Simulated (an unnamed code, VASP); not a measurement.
# Cross-check of Sn4Pd between VASP and the unnamed code

Wanted: the spread between two codes on one cell, functional and k mesh. The cell comes out of the VASP series on this material, whose earlier steps may have relaxed, scaled or displaced it; both programs get it as it stands.

Method: plane waves, with VASP 6.6.1 beside it; zone-centre phonons at PBE with D3(BJ), in the unnamed code.

## 1. The starting structure

Symmetry: Ccce, No. 68, orthorhombic system. Conventional cell: a = 6.476 Å, b = 11.572 Å, c = 6.335 Å, α = 90.00°, β = 90.00°, γ = 90.00°. Sn has 2 Pd at 2.79 to 2.81 Å and 2 Sn at 3.01 to 3.08 Å nearest. Nearest to Pd lie 8 Sn at 2.79 to 2.81 Å. Farther neighbours are not listed.

Coordinates:

```xyz
10
Lattice="3.2378 -5.7858 0.0000 3.2378 5.7858 0.0000 0.0000 0.0000 6.3351" Properties=species:S:1:pos:R:3 pbc="T T T"
Sn    1.1001    1.4824    5.2597
Sn    5.3755    1.4824    1.0755
Sn    4.3379    1.4824    4.2430
Sn    2.1377    1.4824    2.0921
Sn    2.1377   -1.4824    4.2430
Sn    4.3379   -1.4824    2.0921
Sn    5.3755   -1.4824    5.2597
Sn    1.1001   -1.4824    1.0755
Pd    3.2378    0.0000    0.0000
Pd    0.0000    0.0000    3.1676
```

## 2. VASP: zone-centre phonons, PBE with D3(BJ)

Second derivatives magnify differences that forces hide, and they need a tight electronic threshold.

Lines of VASP's logs that name or quote its potential files are left out.

Input file INCAR:

```
SYSTEM = Sn4Pd
PREC = Accurate
ENCUT = 400
EDIFF = 1E-08
NELM = 100
ISMEAR = 1
SIGMA = 0.2
LREAL = .FALSE.
ALGO = Normal
GGA = PE
IVDW = 12
NBANDS = 81
LASPH = .TRUE.
LORBIT = 11
LWAVE = .FALSE.
LCHARG = .FALSE.
KPAR = 8
IBRION = 6
NFREE = 2
POTIM = 0.015
ISIF = 2
NSW = 1
```

Input file POSCAR:

```
Sn4Pd
1.0
    3.2378176200     -5.7858498800      0.0000000000
    3.2378176200      5.7858498800      0.0000000000
    0.0000000000      0.0000000000      6.3351411800
Sn Pd
8 2
Direct
    0.0417792750      0.2979906100      0.8302381140
    0.7020093900      0.9582207250      0.1697618860
    0.5417792750      0.7979906100      0.6697618860
    0.2020093900      0.4582207250      0.3302381140
    0.4582207250      0.2020093900      0.6697618860
    0.7979906100      0.5417792750      0.3302381140
    0.9582207250      0.7020093900      0.8302381140
    0.2979906100      0.0417792750      0.1697618860
    0.5000000000      0.5000000000      0.0000000000
    0.0000000000      0.0000000000      0.5000000000
```

Input file KPOINTS:

```
Automatic mesh
0
Gamma
6 6 5
0 0 0
```

The projector-augmented-wave data sets are Sn_d and Pd (PBE family, release 64).

Launch:

```bash
$ mpirun -np 8 vasp_std
```

Numbers of over 12 decimals in the logs are rounded to 6 here.

The log of the run:

```text
[banner, memory and clock lines left out]
running    8 mpi-ranks, on    1 nodes
 distrk:  each k-point on    1 cores,    8 groups
 distr:  one band on    1 cores,    1 groups

 POSCAR found type information on POSCAR SnPd
 POSCAR found :  2 types and      10 ions
|                                                                             |
|           W    W    AA    RRRRR   N    N  II  N    N   GGGG   !!!           |
|           W    W   A  A   R    R  NN   N  II  NN   N  G    G  !!!           |
|           W    W  A    A  R    R  N N  N  II  N N  N  G       !!!           |
|           W WW W  AAAAAA  RRRRR   N  N N  II  N  N N  G  GGG   !            |
|           WW  WW  A    A  R   R   N   NN  II  N   NN  G    G                |
|           W    W  A    A  R    R  N    N  II  N    N   GGGG   !!!           |
|                                                                             |
|     For optimal performance we recommend to set                             |
|       NCORE = 2 up to number-of-cores-per-socket                            |
|     NCORE specifies how many cores store one orbital (NPAR=cpu/NCORE).      |
|     This setting can greatly improve the performance of VASP for DFT.       |
|     The default, NCORE=1 might be grossly inefficient on modern             |
|     multi-core architectures or massively parallel machines. Do your        |
|     Unfortunately you need to use the default for GW and RPA                |
|     calculations (for HF NCORE is supported but not extensively tested      |
|     yet).                                                                   |
|                                                                             |

 LDA part: xc-table for (Slater+PW92), standard interpolation
 POSCAR, INCAR and KPOINTS ok, starting setup
 FFT: planning ... GRIDC
 FFT: planning ... GRID_SOFT
 FFT: planning ... GRID
 WAVECAR not read
 entering main loop
       N       E                     dE             d eps       ncg     rms          rms(c)
DAV:   1     0.158106486533E+04    0.15811E+04   -0.51828E+04  6902   0.225E+03
DAV:   2     0.244426242159E+03   -0.13366E+04   -0.12974E+04  6318   0.686E+02
DAV:   3    -0.234879246695E+02   -0.26791E+03   -0.25819E+03  6642   0.231E+02
DAV:   4    -0.433574673156E+02   -0.19870E+02   -0.19425E+02  7259   0.678E+01
DAV:   5    -0.439675403853E+02   -0.61007E+00   -0.60848E+00  7194   0.124E+01    0.909E+00
DAV:   6    -0.435747535725E+02    0.39279E+00   -0.16364E+00  7427   0.644E+00    0.445E+00
DAV:   7    -0.434553429047E+02    0.11941E+00   -0.49876E-01  7116   0.445E+00    0.289E+00
DAV:   8    -0.433971077844E+02    0.58235E-01   -0.21611E-01  6874   0.227E+00    0.415E-01
DAV:   9    -0.433962269503E+02    0.88083E-03   -0.26083E-02  8147   0.954E-01    0.268E-01
DAV:  10    -0.433959150105E+02    0.31194E-03   -0.45247E-03  8538   0.325E-01    0.567E-02
DAV:  11    -0.433958891555E+02    0.25855E-04   -0.36495E-04  6988   0.100E-01    0.360E-02
DAV:  12    -0.433958966132E+02   -0.74577E-05   -0.55363E-05  7172   0.366E-02    0.871E-03
DAV:  13    -0.433958938486E+02    0.27646E-05   -0.82132E-06  7380   0.175E-02    0.393E-03
DAV:  14    -0.433958930179E+02    0.83074E-06   -0.91856E-07  9140   0.361E-03    0.153E-03
DAV:  15    -0.433958929954E+02    0.22432E-07   -0.81126E-08  5524   0.153E-03    0.508E-04
DAV:  16    -0.433958928730E+02    0.12246E-06   -0.17446E-08  4916   0.621E-04    0.134E-04
DAV:  17    -0.433958928947E+02   -0.21737E-07   -0.30168E-09  3928   0.427E-04    0.730E-05
DAV:  18    -0.433958928865E+02    0.81745E-08   -0.97035E-10  3851   0.174E-04
   1 F= -.47765581E+02 E0= -.47765851E+02  d E =0.807476E-03
[... from here on, the cycles between the ionic steps are left out ...]
   2 F= -.47764780E+02 E0= -.47765040E+02  d E =0.780790E-03
   7 F= -.47765125E+02 E0= -.47765402E+02  d E =0.830628E-03
   8 F= -.47764844E+02 E0= -.47765111E+02  d E =0.801169E-03
   9 F= -.47764844E+02 E0= -.47765111E+02  d E =0.801167E-03
  10 F= -.47764974E+02 E0= -.47765240E+02  d E =0.800404E-03
  11 F= -.47764974E+02 E0= -.47765240E+02  d E =0.800430E-03
  12 F= -.47764779E+02 E0= -.47765045E+02  d E =0.798934E-03
 Finite differences progress:
  Degree of freedom:   6/  6
  Displacement:        1/  2
  Total:              11/ 12
 bond charge predicted
       N       E                     dE             d eps       ncg     rms          rms(c)
DAV:   1    -0.433910034314E+02    0.40860E-02   -0.33355E+00 12870   0.276E+00    0.127E-01
DAV:   2    -0.433953931928E+02   -0.43898E-02   -0.46887E-02 14553   0.786E-01    0.113E-01
DAV:   3    -0.433952677321E+02    0.12546E-03   -0.72218E-04 11590   0.898E-02    0.849E-02
DAV:   4    -0.433950985608E+02    0.16917E-03   -0.59663E-04 13496   0.961E-02    0.290E-02
DAV:   5    -0.433950977245E+02    0.83636E-06   -0.85390E-05 10869   0.524E-02    0.181E-02
DAV:   6    -0.433950918078E+02    0.59167E-05   -0.12820E-05 10579   0.178E-02    0.112E-02
DAV:   7    -0.433950895276E+02    0.22802E-05   -0.63373E-06 12676   0.803E-03    0.383E-03
DAV:   8    -0.433950894713E+02    0.56218E-07   -0.10896E-06 11920   0.513E-03    0.808E-04
DAV:   9    -0.433950894320E+02    0.39385E-07   -0.72417E-08  8284   0.217E-03    0.452E-04
DAV:  10    -0.433950894200E+02    0.11925E-07   -0.99983E-09  5738   0.902E-04    0.191E-04
DAV:  11    -0.433950894147E+02    0.53005E-08   -0.41417E-09  5422   0.655E-04
  13 F= -.47764779E+02 E0= -.47765045E+02  d E =0.798942E-03
 Finite differences progress:
  Degree of freedom:   6/  6
  Displacement:        2/  2
  Total:              12/ 12
```

OUTCAR, selected parts (step 2):

```text
ion  position               nearest neighbor table
   1  0.042  0.298  0.830-  10 2.79   9 2.81   7 3.01   2 3.08   5 3.30   4 3.33   4 3.33   3 3.39
                             3 3.39   8 3.66   7 3.69   5 3.72
   2  0.702  0.958  0.170-  10 2.79   9 2.81   8 3.01   1 3.08   6 3.30   3 3.33   3 3.33   4 3.39
                             4 3.39   7 3.66   8 3.69   6 3.72
   3  0.542  0.798  0.670-   9 2.79  10 2.81   5 3.01   4 3.08   7 3.30   2 3.33   2 3.33   1 3.39
                             1 3.39   6 3.66   5 3.69   7 3.72
   4  0.202  0.458  0.330-   9 2.79  10 2.81   6 3.01   3 3.08   8 3.30   1 3.33   1 3.33   2 3.39
                             2 3.39   5 3.66   6 3.69   8 3.72
   5  0.458  0.202  0.670-   9 2.79  10 2.81   3 3.01   6 3.08   1 3.30   8 3.33   8 3.33   7 3.39
                             7 3.39   4 3.66   3 3.69   1 3.72
   6  0.798  0.542  0.330-   9 2.79  10 2.81   4 3.01   5 3.08   2 3.30   7 3.33   7 3.33   8 3.39
                             8 3.39   3 3.66   4 3.69   2 3.72
   7  0.958  0.702  0.830-  10 2.79   9 2.81   1 3.01   8 3.08   3 3.30   6 3.33   6 3.33   5 3.39
                             5 3.39   2 3.66   1 3.69   3 3.72
   8  0.298  0.042  0.170-  10 2.79   9 2.81   2 3.01   7 3.08   4 3.30   5 3.33   5 3.33   6 3.39
                             6 3.39   1 3.66   2 3.69   4 3.72
   9  0.500  0.500  0.000-   3 2.79   4 2.79   5 2.79   6 2.79   1 2.81   2 2.81   7 2.81   8 2.81

  LATTYP: Found a base centered orthorhombic cell.
 ALAT       =     6.4756352400
 B/A-ratio  =     1.7869597856
 C/A-ratio  =     0.9783042042

 Subroutine GETGRP returns: Found  8 space group operations
 (whereof  4 operations were pure point group operations)

The static configuration has the point symmetry D_2 .
 The point group associated with its full space group is D_2h.

 Found     39 irreducible k-points:

   k-points           NKPTS =     39   k-points in BZ     NKDIM =     39   number of bands    NBANDS=     81

   dimension x,y,z NGX =    48 NGY =   48 NGZ =   42
   dimension x,y,z NGXF=    96 NGYF=   96 NGZF=   84

   ENCUT  =  400.0 eV  29.40 Ry    5.42 a.u.  10.81 10.81 10.33*2*pi/ulx,y,z

   NELECT =     132.0000    total number of electrons

 k-points in reciprocal lattice and weights: Automatic mesh
   0.00000000  0.00000000  0.00000000       0.006
   0.16666667  0.00000000  0.00000000       0.022
   0.33333333  0.00000000  0.00000000       0.022
   0.50000000  0.00000000  0.00000000       0.011
   0.16666667  0.16666667  0.00000000       0.011
   0.33333333  0.16666667  0.00000000       0.022
   0.50000000  0.16666667  0.00000000       0.022
  -0.33333333  0.16666667  0.00000000       0.022
  -0.16666667  0.16666667  0.00000000       0.011
[...]
-0.33333333  0.33333333  0.40000000       0.022
   0.50000000  0.50000000  0.40000000       0.011

 Edisp (eV)   -4.36969

 average (electrostatic) potential at core
       1 -98.2753       2 -98.2769       3 -98.2761       4 -98.2761       5 -98.2761
       6 -98.2761       7 -98.2753       8 -98.2769       9 -72.4509      10 -72.4507

 E-fermi :   8.7913

 k-point     1 :       0.0000    0.0000    0.0000
  band No.  band energies     occupation
    ...
     65       7.9531      2.00000
     66       8.3710      2.01137
     67       8.5937      2.04769
     68       8.6785      1.80611
     69       8.7591      1.26871
     70       9.0975     -0.05249
     71       9.7917     -0.00000
     72      12.0382     -0.00000
     73      12.4307     -0.00000
     74      13.2397      0.00000
    ...

 k-point     2 :       0.1667    0.0000    0.0000
[...]
total drift:                               -0.000000     -0.000003     -0.000278

  FREE ENERGIE OF THE ION-ELECTRON SYSTEM (eV)
  ---------------------------------------------------
  free  energy   TOTEN  =       -47.7647785849 eV

  energy  without entropy=      -47.7655775266  energy(sigma->0) =      -47.76504490

 Eigenvectors and eigenvalues of the dynamical matrix
 ----------------------------------------------------

   1 f  =    4.981077 THz    31.297028 2PiTHz  166.150833 cm-1    20.600069 meV
             X         Y         Z           dx          dy          dz
      1.100113  1.482400  5.259676    -0.039259   -0.216789   -0.121881
      5.375522  1.482400  1.075466    -0.039259    0.216789   -0.121881
      4.337931  1.482400  4.243036    -0.039259   -0.216789    0.121881
      2.137705  1.482400  2.092105    -0.039259    0.216789    0.121881
      2.137705 -1.482400  4.243036     0.039259    0.216789    0.121881
      4.337931 -1.482400  2.092105     0.039259   -0.216789    0.121881
      5.375522 -1.482400  5.259676     0.039259    0.216789   -0.121881
      1.100113 -1.482400  1.075466     0.039259   -0.216789   -0.121881
      3.237818  0.000000  0.000000    -0.000000   -0.000000   -0.496413
      0.000000  0.000000  3.167571    -0.000000    0.000000    0.496413

   2 f  =    4.900775 THz    30.792479 2PiTHz  163.472268 cm-1    20.267969 meV
             X         Y         Z           dx          dy          dz
      1.100113  1.482400  5.259676     0.178221    0.117447    0.120578
      5.375522  1.482400  1.075466     0.178221   -0.117447    0.120578
      4.337931  1.482400  4.243036    -0.178221   -0.117447    0.120578
      2.137705  1.482400  2.092105    -0.178221    0.117447    0.120578
      2.137705 -1.482400  4.243036     0.178221    0.117447    0.120578
      4.337931 -1.482400  2.092105     0.178221   -0.117447    0.120578
      5.375522 -1.482400  5.259676    -0.178221   -0.117447    0.120578
      1.100113 -1.482400  1.075466    -0.178221    0.117447    0.120578
      3.237818  0.000000  0.000000    -0.000000   -0.000000   -0.509526
      0.000000  0.000000  3.167571    -0.000000   -0.000000   -0.509526

   3 f  =    4.699521 THz    29.527964 2PiTHz  156.759163 cm-1    19.435650 meV
             X         Y         Z           dx          dy          dz
      1.100113  1.482400  5.259676     0.128493   -0.025621    0.184555
      5.375522  1.482400  1.075466     0.128493    0.025621    0.184555
      4.337931  1.482400  4.243036     0.128493   -0.025621   -0.184555
      2.137705  1.482400  2.092105     0.128493    0.025621   -0.184555
      2.137705 -1.482400  4.243036     0.128493   -0.025621    0.184555
      4.337931 -1.482400  2.092105     0.128493    0.025621    0.184555
      5.375522 -1.482400  5.259676     0.128493   -0.025621   -0.184555
      1.100113 -1.482400  1.075466     0.128493    0.025621   -0.184555
      3.237818  0.000000  0.000000    -0.543222    0.000000    0.000000
      0.000000  0.000000  3.167571    -0.543222   -0.000000    0.000000

   4 f  =    4.594717 THz    28.869460 2PiTHz  153.263271 cm-1    19.002215 meV
             X         Y         Z           dx          dy          dz
      1.100113  1.482400  5.259676    -0.161255    0.003179   -0.189992
      5.375522  1.482400  1.075466     0.161255    0.003179    0.189992
      4.337931  1.482400  4.243036     0.161255   -0.003179   -0.189992
      2.137705  1.482400  2.092105    -0.161255   -0.003179    0.189992
      2.137705 -1.482400  4.243036     0.161255   -0.003179    0.189992
      4.337931 -1.482400  2.092105    -0.161255   -0.003179   -0.189992
      5.375522 -1.482400  5.259676    -0.161255    0.003179    0.189992
      1.100113 -1.482400  1.075466     0.161255    0.003179   -0.189992
      3.237818  0.000000  0.000000     0.000000   -0.501557    0.000000
      0.000000  0.000000  3.167571    -0.000000    0.501557   -0.000000

   5 f  =    4.527479 THz    28.446989 2PiTHz  151.020443 cm-1    18.724140 meV
             X         Y         Z           dx          dy          dz
      1.100113  1.482400  5.259676    -0.138711    0.151496    0.012560
      5.375522  1.482400  1.075466    -0.138711   -0.151496    0.012560
      4.337931  1.482400  4.243036     0.138711   -0.151496    0.012560
      2.137705  1.482400  2.092105     0.138711    0.151496    0.012560
      2.137705 -1.482400  4.243036     0.138711   -0.151496   -0.012560
      4.337931 -1.482400  2.092105     0.138711    0.151496   -0.012560
      5.375522 -1.482400  5.259676    -0.138711    0.151496   -0.012560
      1.100113 -1.482400  1.075466    -0.138711   -0.151496   -0.012560
      3.237818  0.000000  0.000000     0.574979    0.000000   -0.000000
      0.000000  0.000000  3.167571    -0.574979   -0.000000    0.000000

   6 f  =    4.325558 THz    27.178283 2PiTHz  144.285086 cm-1    17.889063 meV
             X         Y         Z           dx          dy          dz
      1.100113  1.482400  5.259676    -0.309570   -0.170781   -0.000358
      5.375522  1.482400  1.075466     0.309570   -0.170781    0.000358
      4.337931  1.482400  4.243036     0.309570    0.170781   -0.000358
      2.137705  1.482400  2.092105    -0.309570    0.170781    0.000358
      2.137705 -1.482400  4.243036    -0.309570   -0.170781   -0.000358
      4.337931 -1.482400  2.092105     0.309570   -0.170781    0.000358
      5.375522 -1.482400  5.259676     0.309570    0.170781   -0.000358
      1.100113 -1.482400  1.075466    -0.309570    0.170781    0.000358
      3.237818  0.000000  0.000000     0.000000    0.000000    0.000000
      0.000000  0.000000  3.167571     0.000000    0.000000   -0.000000

   7 f  =    4.283934 THz    26.916752 2PiTHz  142.896660 cm-1    17.716920 meV
             X         Y         Z           dx          dy          dz
      1.100113  1.482400  5.259676     0.009008   -0.341252   -0.092011
      5.375522  1.482400  1.075466    -0.009008   -0.341252    0.092011
      4.337931  1.482400  4.243036     0.009008   -0.341252    0.092011
      2.137705  1.482400  2.092105    -0.009008   -0.341252   -0.092011
      2.137705 -1.482400  4.243036    -0.009008    0.341252    0.092011
      4.337931 -1.482400  2.092105     0.009008    0.341252   -0.092011
      5.375522 -1.482400  5.259676    -0.009008    0.341252   -0.092011
      1.100113 -1.482400  1.075466     0.009008    0.341252    0.092011
      3.237818  0.000000  0.000000    -0.000000   -0.000000   -0.000000
      0.000000  0.000000  3.167571     0.000000   -0.000000   -0.000000

   8 f  =    4.258202 THz    26.755070 2PiTHz  142.038320 cm-1    17.610499 meV
             X         Y         Z           dx          dy          dz
      1.100113  1.482400  5.259676    -0.019080    0.035323   -0.351267
      5.375522  1.482400  1.075466     0.019080    0.035323    0.351267
      4.337931  1.482400  4.243036     0.019080   -0.035323   -0.351267
      2.137705  1.482400  2.092105    -0.019080   -0.035323    0.351267
      2.137705 -1.482400  4.243036    -0.019080    0.035323   -0.351267
      4.337931 -1.482400  2.092105     0.019080    0.035323    0.351267
      5.375522 -1.482400  5.259676     0.019080   -0.035323   -0.351267
      1.100113 -1.482400  1.075466    -0.019080   -0.035323    0.351267
      3.237818  0.000000  0.000000     0.000000   -0.000000    0.000000
      0.000000  0.000000  3.167571    -0.000000    0.000000   -0.000000

   9 f  =    4.106981 THz    25.804920 2PiTHz  136.994125 cm-1    16.985099 meV
             X         Y         Z           dx          dy          dz
      1.100113  1.482400  5.259676     0.096988   -0.136482   -0.117201
      5.375522  1.482400  1.075466    -0.096988   -0.136482    0.117201
      4.337931  1.482400  4.243036     0.096988   -0.136482    0.117201
      2.137705  1.482400  2.092105    -0.096988   -0.136482   -0.117201
      2.137705 -1.482400  4.243036     0.096988   -0.136482   -0.117201
      4.337931 -1.482400  2.092105    -0.096988   -0.136482    0.117201
      5.375522 -1.482400  5.259676     0.096988   -0.136482    0.117201
      1.100113 -1.482400  1.075466    -0.096988   -0.136482   -0.117201
      3.237818  0.000000  0.000000    -0.000000    0.576992   -0.000000
      0.000000  0.000000  3.167571    -0.000000    0.576992   -0.000000
    [... 270 further lines ...]
      1.100113 -1.482400  1.075466    -0.000279    0.000162    0.319463
      3.237818  0.000000  0.000000    -0.000000    0.000000    0.302939
      0.000000  0.000000  3.167571    -0.000000    0.000000    0.302939

 ELASTIC MODULI CONTR FROM IONIC RELAXATION (kBar)
 Direction    XX          YY          ZZ          XY          YZ          ZX
 --------------------------------------------------------------------------------
 XX        -111.2506     40.6564   -106.0773      0.0000     -0.0000     -0.0000
 YY          40.6564   -257.4341    106.5144      0.0000      0.0000      0.0000
 ZZ        -106.0773    106.5144   -273.6874     -0.0000     -0.0000     -0.0000
 XY           0.0000      0.0000     -0.0000   -164.0522      0.0000      0.0000
 YZ          -0.0000      0.0000     -0.0000      0.0000   -239.1549     -0.0000
 ZX          -0.0000      0.0000     -0.0000      0.0000     -0.0000    -88.2486
 --------------------------------------------------------------------------------

 total charge
# of ion       s       p       d       tot
------------------------------------------
    1        1.234   1.001   9.992  12.227
    2        1.234   1.001   9.992  12.227
    3        1.234   1.001   9.992  12.227
    4        1.234   1.001   9.992  12.227
    5        1.234   1.001   9.992  12.227
    6        1.234   1.001   9.992  12.227
    7        1.234   1.001   9.992  12.227
    8        1.234   1.001   9.992  12.227
    9        0.486   0.527   8.563   9.576
   10        0.486   0.527   8.563   9.576
--------------------------------------------------
tot         10.842   9.062  97.060 116.964
```

Dispersion corrections of this kind ignore metallic screening and tend to overbind metals.

(Part 1 of 2 ends here.)

[Lines on the potential files, build, host, timing and source positions are cut from VASP's logs without a mark.]

[Logs are printed without paths, hosts, clocks, repeated set-up lines and the standing remarks that a program may print on its own settings, such as how far it seeks lower states.]

[Hosts, paths, dates, database ids (printed as entryN), source tags and the programs' standing remarks are cut or masked in the printed files.]
